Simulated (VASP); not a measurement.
Co:

```
CELL_PARAMETERS angstrom
2.51900 0.00000 0.00000
-1.25950 2.18152 0.00000
0.00000 0.00000 4.09100
ATOMIC_POSITIONS crystal
Co 0.33333 0.66667 0.25000
Co 0.66667 0.33333 0.75000
```

| Quantity | Value |
| --- | --- |
| Program | VASP 6.6.1 |
| Task | relaxation of cell and atoms |
| Functional | PBEsol |
| Potentials or basis | VASP PAW PBE potentials, release 64 (Co) |
| Cutoff | 600 eV |
| k mesh | 12 × 12 × 6 |
| Occupations | gaussian, width 0.1 eV |
| Spin | collinear spin, ferromagnetic start |
| Starting moments | [1.94, 1.94] μB |

At the start: pressure -16.1 GPa; volume 11.24 Å³/atom.

Task: Where does the relaxation end?

Result: Over 6 steps the energy falls by 50.7 meV/atom and the volume is 10.28 Å³/atom (-8.5 %); space group P6_3/mmc (No. 194, to 0.05 Å); moment 3.05 μB per cell.

Step by step:
```csv
step,energy change (eV),largest force (eV/Å),pressure (GPa),volume (Å³)
1,0.0000,0.0000,-16.07,22.48
2,0.0076,0.0000,24.21,19.01
3,-0.1010,0.0000,-0.35,20.64
4,-0.1010,0.0000,-0.02,20.60
5,-0.1010,0.0000,0.39,20.57
6,-0.1015,0.0000,0.45,20.57
```

Final structure:
```xyz
2
Lattice="2.4522 0.0000 0.0000 -1.2261 2.1237 0.0000 0.0000 0.0000 3.9491" Properties=species:S:1:pos:R:3 pbc="T T T"
Co    0.0000    1.4158    0.9873
Co    1.2261    0.7079    2.9618
```

Caveat: the PAW data sets were made with another functional, which shifts forces and pressure a little; the relaxation stopped at a loose force limit of 0.05 eV/Å, so its end isn't a converged minimum.

Timing: the PBEsol cell relaxation behind this (2 atoms in its input) needed 8.4 min of wall time on one MPI rank of AMD EPYC 7R13. Launch command: `mpirun -np 1 vasp_std > vasp.out`. The host was shared with other jobs.
